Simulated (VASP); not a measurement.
# BaPbO3 (Imma) in VASP: single point with PBEsol

Aim: the single point of BaPbO3 with PBEsol.

Program: VASP 6.6.1. These are calculated values, not measurements. Logs are shortened: lines on timing, memory, paths and dates and some standing lists are left out, and cuts for length are marked.

## 1. The cell of the first run

The structure is orthorhombic, space group Imma (No. 74). The conventional cell has a = 5.954 Å, b = 8.422 Å, c = 6.061 Å, α = 90.00°, β = 90.00°, γ = 90.00°. Ba (site symmetry mm2) has 12 O at 2.62 to 3.44 Å within 3.5 Å. Pb (site symmetry 2/m) has 6 O at 2.15 Å within 2.8 Å. O (site symmetry 2) has 2 Pb at 2.15 Å and 4 Ba at 2.73 to 3.27 Å and 8 O at 2.98 to 3.11 Å within 3.3 Å. Within 2.8 Å of O (site symmetry mm2) lie 2 Pb at 2.15 Å and 1 Ba at 2.62 Å.

## 2. Single point, PBEsol (15.20 Å³/atom)

File INCAR:

```
SYSTEM = BaPbO3
  ALGO = Normal
  EDIFF = 1E-6
  ENCUT = 520
  GGA = PS
  ISIF = 2
  ISMEAR = 0
  LASPH = .TRUE.
  LCHARG = .FALSE.
  LREAL = .FALSE.
  LWAVE = .FALSE.
  NBANDS = 53
  NELM = 60
  PREC = Accurate
  SIGMA = 0.01
```

File KPOINTS:

```
k-points
0
G
  8 8 8
  0 0 0
```

File POSCAR:

```
BaPbO3
1.0
   -2.9768031908      4.2109723446      3.0304867139
    2.9768031908     -4.2109723446      3.0304867139
    2.9768031908      4.2109723446     -3.0304867139
Ba Pb O
2 2 6
Direct
    0.2439733759      0.9939733759      0.2500000000
    0.7560266241      0.0060266241      0.7500000000
    0.5000000000      0.5000000000      0.0000000000
    0.0000000000      0.5000000000      0.5000000000
    0.2074880134      0.5000000000      0.2074880134
    0.7925119866      0.0000000000      0.2925119866
    0.7925119866      0.5000000000      0.7925119866
    0.2074880134      0.0000000000      0.7074880134
    0.6755990217      0.4255990217      0.2500000000
    0.3244009783      0.5744009783      0.7500000000
```

Potentials or basis: VASP PAW PBE potentials, release 64 (Ba_sv, Pb_d, O).

Launch:

```console
> cat potpaw_PBE.64/Ba_sv/POTCAR potpaw_PBE.64/Pb_d/POTCAR potpaw_PBE.64/O/POTCAR > POTCAR
> mpirun -np 1 vasp_std > vasp.out
```

OUTCAR:

```text
SYSTEM = BaPbO3
   EDIFF = 1E-6
   ENCUT = 520
   GGA = PS
   ISIF = 2
   ISMEAR = 0
   LASPH = .TRUE.
   LREAL = .FALSE.
   NELM = 60
   PREC = Accurate

 ion  position               nearest neighbor table
   1  0.244  0.994  0.250-   9 2.62   8 2.73   5 2.73   6 2.73   7 2.73  10 3.02  10 3.02   6 3.27
                             5 3.27   8 3.27   7 3.27   4 3.65   4 3.65   3 3.65   3 3.65   4 3.66
   2  0.756  0.006  0.750-  10 2.62   7 2.73   6 2.73   8 2.73   5 2.73   9 3.02   9 3.02   7 3.27
                             6 3.27   8 3.27   5 3.27   3 3.65   3 3.65   4 3.65   4 3.65   3 3.66
   3  0.500  0.500  0.000-   9 2.15  10 2.15   7 2.15   5 2.15   6 2.15   8 2.15   2 3.65   1 3.65
                             2 3.65   1 3.65   1 3.66   2 3.66   1 3.72   2 3.72
   4  0.000  0.500  0.500-   9 2.15  10 2.15   8 2.15   5 2.15   7 2.15   6 2.15   2 3.65   2 3.65
                             1 3.65   1 3.65   1 3.66   2 3.66   2 3.72   1 3.72
   5  0.207  0.500  0.207-   3 2.15   4 2.15   1 2.73   2 2.73   2 3.27   1 3.27
   6  0.793  0.000  0.293-   4 2.15   3 2.15   2 2.73   1 2.73   2 3.27   1 3.27
   7  0.793  0.500  0.793-   3 2.15   4 2.15   2 2.73   1 2.73   2 3.27   1 3.27
   8  0.207  0.000  0.707-   3 2.15   4 2.15   1 2.73   2 2.73   2 3.27   1 3.27
   9  0.676  0.426  0.250-   3 2.15   4 2.15   1 2.62   2 3.02   2 3.02
  10  0.324  0.574  0.750-   3 2.15   4 2.15   2 2.62   1 3.02   1 3.02

  LATTYP: Found a body centered orthorhombic cell.
 ALAT       =     5.9536063816
 B/A-ratio  =     1.0180339511
 C/A-ratio  =     1.4145954820

  Lattice vectors:

 A1 = (   2.9768031908,  -4.2109723446,  -3.0304867139)
 A2 = (  -2.9768031908,  -4.2109723446,   3.0304867139)
 A3 = (  -2.9768031908,   4.2109723446,  -3.0304867139)

Analysis of symmetry for initial positions (statically):
=====================================================================
 Subroutine PRICEL returns:
 Original cell was already a primitive cell.

 Routine SETGRP: Setting up the symmetry group for a
 body centered orthorhombic supercell.

 Subroutine GETGRP returns: Found  8 space group operations
 (whereof  4 operations were pure point group operations)
 out of a pool of  8 trial point group operations.

The static configuration has the point symmetry C_2h.
 The point group associated with its full space group is D_2h.

Analysis of symmetry for dynamics (positions and initial velocities):
=====================================================================
 Subroutine PRICEL returns:
 Original cell was already a primitive cell.

 Routine SETGRP: Setting up the symmetry group for a
 body centered orthorhombic supercell.

 Subroutine GETGRP returns: Found  8 space group operations
 (whereof  4 operations were pure point group operations)
 out of a pool of  8 trial point group operations.

The dynamic configuration has the point symmetry C_2h.
 The point group associated with its full space group is D_2h.

 Subroutine INISYM returns: Found  8 space group operations
 (whereof  4 operations are pure point group operations),
 and found     1 'primitive' translations

----------------------------------------------------------------------------------------

                                     Primitive cell

  volume of cell :     151.9515

  direct lattice vectors                    reciprocal lattice vectors
    -2.976803191  4.210972345  3.030486714     0.000000000  0.118737422  0.164989999
     2.976803191 -4.210972345  3.030486714     0.167965421  0.000000000  0.164989999
     2.976803191  4.210972345 -3.030486714     0.167965421  0.118737422  0.000000000

  length of vectors
     5.981429181  5.981429181  5.981429181     0.203273892  0.235444436  0.205696276

  position of ions in fractional coordinates (direct lattice)
     0.243973376  0.993973376  0.250000000
     0.756026624  0.006026624  0.750000000
     0.500000000  0.500000000  0.000000000
     0.000000000  0.500000000  0.500000000
     0.207488013  0.500000000  0.207488013
     0.792511987  0.000000000  0.292511987
     0.792511987  0.500000000  0.792511987
     0.207488013  0.000000000  0.707488013
     0.675599022  0.425599022  0.250000000
     0.324400978  0.574400978  0.750000000

  ion indices of the primitive-cell ions
   primitive index   ion index
                 1           1
                 2           2
                 3           3
                 4           4
                 5           5
                 6           6
                 7           7
                 8           8
                 9           9
                10          10

----------------------------------------------------------------------------------------

 KPOINTS: k-points

Automatic generation of k-mesh.
 Grid dimensions read from file:
 generate k-points for:    8    8    8

 Generating k-lattice:

  Cartesian coordinates                     Fractional coordinates (reciprocal lattice)
     0.000000000  0.014842178  0.020623750     0.125000000  0.000000000  0.000000000
     0.020995678  0.000000000  0.020623750     0.000000000  0.125000000  0.000000000
     0.020995678  0.014842178  0.000000000     0.000000000  0.000000000  0.125000000

  Length of vectors
     0.025409236  0.029430554  0.025712034

  Shift w.r.t. Gamma in fractional coordinates (k-lattice)
     0.000000000  0.000000000  0.000000000

 Subroutine IBZKPT returns following result:
 ===========================================

 Found     95 irreducible k-points:

 Following reciprocal coordinates:
            Coordinates               Weight
  0.000000  0.000000  0.000000      1.000000
  0.125000  0.000000  0.000000      4.000000
  0.250000  0.000000  0.000000      4.000000
  0.375000  0.000000  0.000000      4.000000
  0.500000  0.000000  0.000000      2.000000
  0.000000  0.125000  0.000000      4.000000
[... 16 lines left out ...]
  0.125000  0.375000  0.000000      8.000000
  0.250000  0.375000  0.000000      8.000000
 [... further k-points ...]
   k-points           NKPTS =     95   k-points in BZ     NKDIM =     95   number of bands    NBANDS=     53
   number of dos      NEDOS =    301   number of ions     NIONS =     10
   total plane-waves  NPLWV = 110592
   dimension x,y,z NGX =    48 NGY =   48 NGZ =   48
   dimension x,y,z NGXF=    96 NGYF=   96 NGZF=   96
   ions per type =               2   2   6
   NGX,Y,Z   is equivalent  to a cutoff of  13.34, 13.34, 13.34 a.u.
   NGXF,Y,Z  is equivalent  to a cutoff of  26.68, 26.68, 26.68 a.u.
 SYSTEM =  BaPbO3
   PREC   = accura    normal or accurate (medium, high low for compatibility)
   ISTART =      0    job   : 0-new  1-cont  2-samecut
   ICHARG =      2    charge: 1-file 2-atom 10-const
   ISPIN  =      1    spin polarized calculation?
   LNONCOLLINEAR =      F non collinear calculations
   LSORBIT =      F    spin-orbit coupling
   LASPH  =      T    aspherical Exc in radial PAW
   ENCUT  =  520.0 eV  38.22 Ry    6.18 a.u.  11.12 11.12 11.12*2*pi/ulx,y,z
   NELM   =     60;   NELMIN=  2; NELMDL= -5     # of ELM steps
   EDIFF  = 0.1E-05   stopping-criterion for ELM
   LREAL  =      F    real-space projection
   EDIFFG = 0.1E-04   stopping-criterion for IOM
   NSW    =      0    number of steps for IOM
   IBRION =     -1    ionic relax: 0-MD 1-quasi-New 2-CG
   NFREE  =      0    steps in history (QN), initial steepest desc. (CG)
   ISIF   =      2    stress and relaxation
   ISYM   =      2    0-nonsym 1-usesym 2-fastsym
   POTIM  = 0.5000    time-step for ionic-motion
   TEBEG  =    0.0;   TEEND  =   0.0 temperature during run
   PSTRESS=    0.0 pullay stress
   NELECT =      84.0000    total number of electrons
   NUPDOWN=      -1.0000    fix difference up-down
   EMIN   =  10.00;   EMAX   =-10.00  energy-range for DOS
   EFERMI =   0.00;   METHOD = LEGACY
   ISMEAR =     0;   SIGMA  =   0.01  broadening in eV -4-tet -1-fermi 0-gaus
   EFERMI_NEDOS =   21; number of points for ismear=-14 and -15
   IALGO  =     38    algorithm
   IMIX   =      4    mixing-type and parameters
     AMIX     =   0.40;   BMIX     =  1.00
     AMIX_MAG =   1.60;   BMIX_MAG =  1.00
  volume/ion in A,a.u.               =      15.20       102.54
  Fermi-wavevector in a.u.,A,eV,Ry     =   1.343589  2.539014 24.561648  1.805230
  Thomas-Fermi vector in A             =   2.471650
   LORBIT       =      0    0 simple, 1 ext, 2 COOP (PROOUT), +10 PAW based schemes
   GGA     = PS    functional components
   LHFCALC =     F    Hartree Fock is set to
   AEXX    =    0.0000 exact exchange contribution
   IVDW    =     0    specifies the selected vdW correction
   LEPSILON=     F    determine dielectric tensor
   LRPA    =     F    only Hartree local field effects (RPA)
 non-spin polarized calculation
 Gauss-broadening in eV      SIGMA  =   0.01
  energy-cutoff  :      520.00
  volume of cell :      151.95
 maximum number of plane-waves:      4117
 NGX is ok and might be reduce to    48
   NGX = 23   NGY = 23   NGZ = 23

 number of electron      84.0000018 magnetization

 Free energy of the ion-electron system (eV)
  ---------------------------------------------------
  ext. energy  EPLUGINS =         0.00000000
  ---------------------------------------------------
  free energy    TOTEN  =       -60.94315182 eV

  energy without entropy =      -60.94315182  energy(sigma->0) =      -60.94315182

 E-fermi :   3.6719     XC(G=0): -11.0322

 val. band max:        3.5582268341   @ k =   0.0000   0.0000   0.0000
 cond. band min:       3.8575513760   @ k =   0.0000   0.0000   0.0000
 fundamental gap:      0.2993245419
 Fermi energy:         3.6718596637

 k-point     1 :       0.0000    0.0000    0.0000
  band No.  band energies     occupation
      1     -21.2171      2.00000
      2     -21.0663      2.00000
      3     -14.0884      2.00000
      4     -14.0472      2.00000
      5     -13.7714      2.00000
      6     -12.7371      2.00000
[... 45 lines left out ...]
     52      11.3826      0.00000
     53      11.3862      0.00000
[... 1286 lines left out ...]
     52      11.7735      0.00000
     53      12.0419      0.00000

 [... further k-points ...]

------------------------ aborting loop because EDIFF is reached ----------------------------------------

  FORCE on cell =-STRESS in cart. coord.  units (eV):
  Direction    XX          YY          ZZ          XY          YZ          ZX
  --------------------------------------------------------------------------------------
  -------------------------------------------------------------------------------------
  Total        4.5728513      4.5037166      4.9436471      0.0000000      0.0000000      0.0000000
  in kB       48.2161775     47.4872207     52.1258510      0.0000000      0.0000000      0.0000000
  external PRESSURE =      49.2764164 kB  Pullay stress =       0.0000000 kB

 VOLUME and BASIS-vectors are now :
 -----------------------------------------------------------------------------
  energy-cutoff  :      520.00
  volume of cell :      151.95
      direct lattice vectors                 reciprocal lattice vectors
    -2.976803191  4.210972345  3.030486714     0.000000000  0.118737422  0.164989999
     2.976803191 -4.210972345  3.030486714     0.167965421  0.000000000  0.164989999
     2.976803191  4.210972345 -3.030486714     0.167965421  0.118737422  0.000000000

 POSITION                                       TOTAL-FORCE (eV/Angst)
 -----------------------------------------------------------------------------------
      2.97680     -2.10549      2.99396        -0.000000     -0.000000      0.016522
      0.00000      6.31646      0.03653         0.000000     -0.000000     -0.016522
      0.00000      0.00000      3.03049         0.000000     -0.000000      0.000000
      2.97680      0.00000      0.00000         0.000000     -0.000000      0.000000
      1.48840     -0.35803      1.51524         0.000000      0.067656      0.000000
     -1.48840      4.56901      1.51524        -0.000000     -0.067656      0.000000
      1.48840      4.56901      1.51524        -0.000000     -0.067656      0.000000
      1.48840      3.85294     -1.51524         0.000000      0.067656      0.000000
      0.00000      2.10549      2.57954        -0.000000     -0.000000      0.089700
      2.97680      2.10549      0.45094         0.000000     -0.000000     -0.089700
 -----------------------------------------------------------------------------------
    total drift:                                0.000000      0.000000     -0.000000

  FREE ENERGIE OF THE ION-ELECTRON SYSTEM (eV)
  ---------------------------------------------------
  free  energy   TOTEN  =       -60.9431518173 eV

  energy  without entropy=      -60.9431518173  energy(sigma->0) =      -60.94315182
```

It took 21 min on 1 thread of Oxide Virtual Turin-like, shared host; peak memory 0.71 GiB.

Results:

* Free energy: -60.9432 eV
* Pressure: 4.9 GPa
* Largest force: 0.090 eV/Å
* Band gap on the k mesh: 0.30 eV

Forces on the atoms (eV/Å):
```
Ba   0.000  0.000  0.017
Ba   0.000  0.000 -0.017
Pb   0.000  0.000  0.000
Pb   0.000  0.000  0.000
O    0.000  0.068  0.000
O    0.000 -0.068  0.000
O    0.000 -0.068  0.000
O    0.000  0.068  0.000
O    0.000  0.000  0.090
O    0.000  0.000 -0.090
```

Caveat: the cell stands under pressure; the PAW data sets were made with another functional, which shifts forces and pressure a little; spin-orbit coupling is left out, which moves the levels of the heavy elements. A k mesh can miss the band edges.
